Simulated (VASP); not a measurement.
# TiGeSb (P4/nmm) in VASP: a series of runs, part 2 of 3

VASP 6.6.1.

**3. Single point, PBEsol**

This run uses another cell than the first one, of 18.76 Å³/atom, 1.042 times its volume.

INCAR

```
PREC     = Accurate       # precision mode
ENCUT    = 520            # plane-wave cutoff, eV
EDIFF    = 1E-7           # SCF threshold, eV
ISMEAR   = -1             # smearing method
SIGMA    = 0.1            # smearing width, eV
LREAL    = False          # projectors in reciprocal space
LASPH    = True           # aspherical terms in the spheres
NELM     = 100            # most SCF steps
ALGO     = Normal         # electronic algorithm
ISIF     = 2              # what is computed and relaxed
LWAVE    = False          # write WAVECAR
LCHARG   = True           # write CHGCAR
GGA      = PS             # functional
LELF     = True           # ELF
LVHAR    = True         
NBANDS   = 40             # bands
```

KPOINTS

```
Automatic mesh
0
Gamma
  6 6 3
```

POSCAR

```
TiGeSb
1.0
    3.7022000000      0.0000000000      0.0000000000
    0.0000000000      3.7022000000      0.0000000000
    0.0000000000      0.0000000000      8.2137000000
Ti Ge Sb
2 2 2
Direct
    0.5000000000      0.0000000000      0.2487500000
    0.0000000000      0.5000000000      0.7512500000
    0.0000000000      0.0000000000      0.0000000000
    0.5000000000      0.5000000000      0.0000000000
    0.5000000000      0.0000000000      0.6155600000
    0.0000000000      0.5000000000      0.3844400000
```

Potentials or basis: VASP PAW PBE potentials, release 64 (Ti_sv, Ge_d, Sb).

On the command line:

```sh
$ cat potpaw_PBE.64/Ti_sv/POTCAR potpaw_PBE.64/Ge_d/POTCAR potpaw_PBE.64/Sb/POTCAR > POTCAR
$ mpirun -np 1 vasp_std > vasp.out
```

OUTCAR:

```text
PREC = Accurate
   ENCUT = 520
   EDIFF = 1E-7
   ISMEAR = -1
   LREAL = False
   LASPH = True
   NELM = 100
   ISIF = 2
   GGA = PS

 ion  position               nearest neighbor table
   1  0.500  0.000  0.249-   3 2.76   4 2.76   4 2.76   3 2.76   6 2.85   6 2.85   6 2.85   6 2.85
                             5 3.01
   2  0.000  0.500  0.751-   3 2.76   4 2.76   3 2.76   4 2.76   5 2.85   5 2.85   5 2.85   5 2.85
                             6 3.01
   3  0.000  0.000  0.000-   4 2.62   4 2.62   4 2.62   4 2.62   2 2.76   1 2.76   1 2.76   2 2.76

   4  0.500  0.500  0.000-   3 2.62   3 2.62   3 2.62   3 2.62   2 2.76   2 2.76   1 2.76   1 2.76

   5  0.500  0.000  0.616-   2 2.85   2 2.85   2 2.85   2 2.85   1 3.01   6 3.23   6 3.23   6 3.23
                             6 3.23
   6  0.000  0.500  0.384-   1 2.85   1 2.85   1 2.85   1 2.85   2 3.01   5 3.23   5 3.23   5 3.23
                             5 3.23

  LATTYP: Found a simple tetragonal cell.
 ALAT       =     3.7022000000
 C/A-ratio  =     2.2185997515

  Lattice vectors:

 A1 = (   3.7022000000,   0.0000000000,   0.0000000000)
 A2 = (   0.0000000000,   3.7022000000,   0.0000000000)
[... 185 lines left out ...]
 fundamental gap:      0.1451379608
 Fermi energy:         8.8400446196

 k-point     1 :       0.0000    0.0000    0.0000
  band No.  band energies     occupation
      1     -47.7281      2.00000
      2     -47.7279      2.00000
      3     -24.1117      2.00000
      4     -24.1117      2.00000
      5     -24.1113      2.00000
      6     -24.1113      2.00000
[... 849 lines left out ...]
     39      11.7986      0.00000
     40      11.7986      0.00000

------------------------ aborting loop because EDIFF is reached ----------------------------------------

  FORCE on cell =-STRESS in cart. coord.  units (eV):
  Direction    XX          YY          ZZ          XY          YZ          ZX
  --------------------------------------------------------------------------------------
  -------------------------------------------------------------------------------------
  Total       -1.6475800     -1.6475800     -1.6883251      0.0000000      0.0000000      0.0000000
  in kB      -23.4476064    -23.4476064    -24.0274709      0.0000000      0.0000000      0.0000000
  external PRESSURE =     -23.6408946 kB  Pullay stress =       0.0000000 kB

 VOLUME and BASIS-vectors are now :
 -----------------------------------------------------------------------------
  energy-cutoff  :      520.00
  volume of cell :      112.58
      direct lattice vectors                 reciprocal lattice vectors
     3.702200000  0.000000000  0.000000000     0.270109665  0.000000000  0.000000000
     0.000000000  3.702200000  0.000000000     0.000000000  0.270109665  0.000000000
     0.000000000  0.000000000  8.213700000     0.000000000  0.000000000  0.121747812

 POSITION                                       TOTAL-FORCE (eV/Angst)
 -----------------------------------------------------------------------------------
      1.85110      0.00000      2.04316        -0.000000     -0.000000     -0.130546
      0.00000      1.85110      6.17054        -0.000000      0.000000      0.130546
      0.00000      0.00000      0.00000         0.000000     -0.000000      0.000000
      1.85110      1.85110      0.00000        -0.000000      0.000000      0.000000
      1.85110      0.00000      5.05603        -0.000000     -0.000000      0.059399
      0.00000      1.85110      3.15767         0.000000     -0.000000     -0.059399
 -----------------------------------------------------------------------------------
    total drift:                                0.000000      0.000000      0.000000

  FREE ENERGIE OF THE ION-ELECTRON SYSTEM (eV)
  ---------------------------------------------------
  free  energy   TOTEN  =       -38.7835013928 eV

  energy  without entropy=      -38.6987942398  energy(sigma->0) =      -38.74114782
```

OSZICAR:

```text
N       E                     dE             d eps       ncg     rms          rms(c)
DAV:   1     0.714111124827E+03    0.71411E+03   -0.28964E+04  1904   0.300E+03
DAV:   2     0.881280221628E+02   -0.62598E+03   -0.60474E+03  1600   0.847E+02
DAV:   3    -0.304863860127E+02   -0.11861E+03   -0.11561E+03  2136   0.218E+02
DAV:   4    -0.419974140259E+02   -0.11511E+02   -0.11401E+02  2376   0.669E+01
DAV:   5    -0.427952321529E+02   -0.79782E+00   -0.79679E+00  2184   0.150E+01    0.158E+01
DAV:   6    -0.402406095531E+02    0.25546E+01   -0.40931E+01  2256   0.338E+01    0.929E+00
DAV:   7    -0.389509209440E+02    0.12897E+01   -0.13428E+01  2096   0.223E+01    0.499E+00
DAV:   8    -0.387852130260E+02    0.16571E+00   -0.12972E+00  1880   0.755E+00    0.923E-01
DAV:   9    -0.387864664772E+02   -0.12535E-02   -0.12819E-01  2280   0.226E+00    0.786E-01
DAV:  10    -0.387834834992E+02    0.29830E-02   -0.24098E-02  2232   0.115E+00    0.242E-01
DAV:  11    -0.387834957371E+02   -0.12238E-04   -0.14545E-03  2200   0.275E-01    0.580E-02
DAV:  12    -0.387835040861E+02   -0.83490E-05   -0.13496E-04  2192   0.863E-02    0.197E-02
DAV:  13    -0.387835017970E+02    0.22891E-05   -0.98607E-06  2240   0.232E-02    0.648E-03
DAV:  14    -0.387835014875E+02    0.30959E-06   -0.79198E-07  2256   0.629E-03    0.420E-03
DAV:  15    -0.387835014239E+02    0.63537E-07   -0.10418E-06  1928   0.591E-03    0.121E-03
DAV:  16    -0.387835013928E+02    0.31092E-07   -0.45162E-08  1216   0.171E-03
   1 F= -.38783501E+02 E0= -.38741148E+02  d E =-.847072E-01
```

stdout:

```text
POSCAR found type information on POSCAR TiGeSb
 POSCAR found :  3 types and       6 ions
 scaLAPACK will be used
 -----------------------------------------------------------------------------
|                                                                             |
|                                                                             |
|     You enforced a specific xc type in the INCAR file but a different       |
|     I HOPE YOU KNOW WHAT YOU ARE DOING!                                     |
|                                                                             |
 -----------------------------------------------------------------------------

 LDA part: xc-table for (Slater+PW92), standard interpolation
 POSCAR, INCAR and KPOINTS ok, starting setup
 FFT: planning ... GRIDC
 FFT: planning ... GRID_SOFT
 FFT: planning ... GRID
 WAVECAR not read
 entering main loop
```

Wall time 95 s (1 thread of Intel Xeon Platinum 8259CL at 2.50GHz (Skylake/Cascade Lake), shared host); peak memory 0.26 GiB.

What came out:

| Item | Value |
| --- | --- |
| Free energy | -38.7835 eV |
| Pressure | -2.4 GPa |
| Largest force | 0.131 eV/Å |
| Band gap on the k mesh | zero (band 31 reaches 9.68 eV, above the bottom of band 32 at 7.36 eV) |

Forces in eV/Å, atoms in the order of the input:
```
Ti   0.000  0.000 -0.131
Ti   0.000  0.000  0.131
Ge   0.000  0.000  0.000
Ge   0.000  0.000  0.000
Sb   0.000  0.000  0.059
Sb   0.000  0.000 -0.059
```

Levels at points of the mesh, in eV from the Fermi level:
```csv
k point,band 27,band 28,band 29,band 30,band 31,band 32,band 33,band 34,band 35,band 36
"(0.00, 0.00, 0.00)",-1.37,-1.37,-1.10,0.25,0.49,0.49,0.74,1.19,1.23,1.48
"(0.50, 0.00, 0.00)",-1.06,-1.06,-1.00,-1.00,-0.09,-0.09,1.69,1.69,2.12,2.12
"(0.50, 0.50, 0.00)",-2.33,-2.33,-2.16,-2.16,-1.31,-1.31,1.89,1.89,2.11,2.11
```

Caveat: the PAW data sets were made with another functional, which shifts forces and pressure a little; spin-orbit coupling is left out, which moves the levels of the heavy elements.

[end of part 2 of 3]
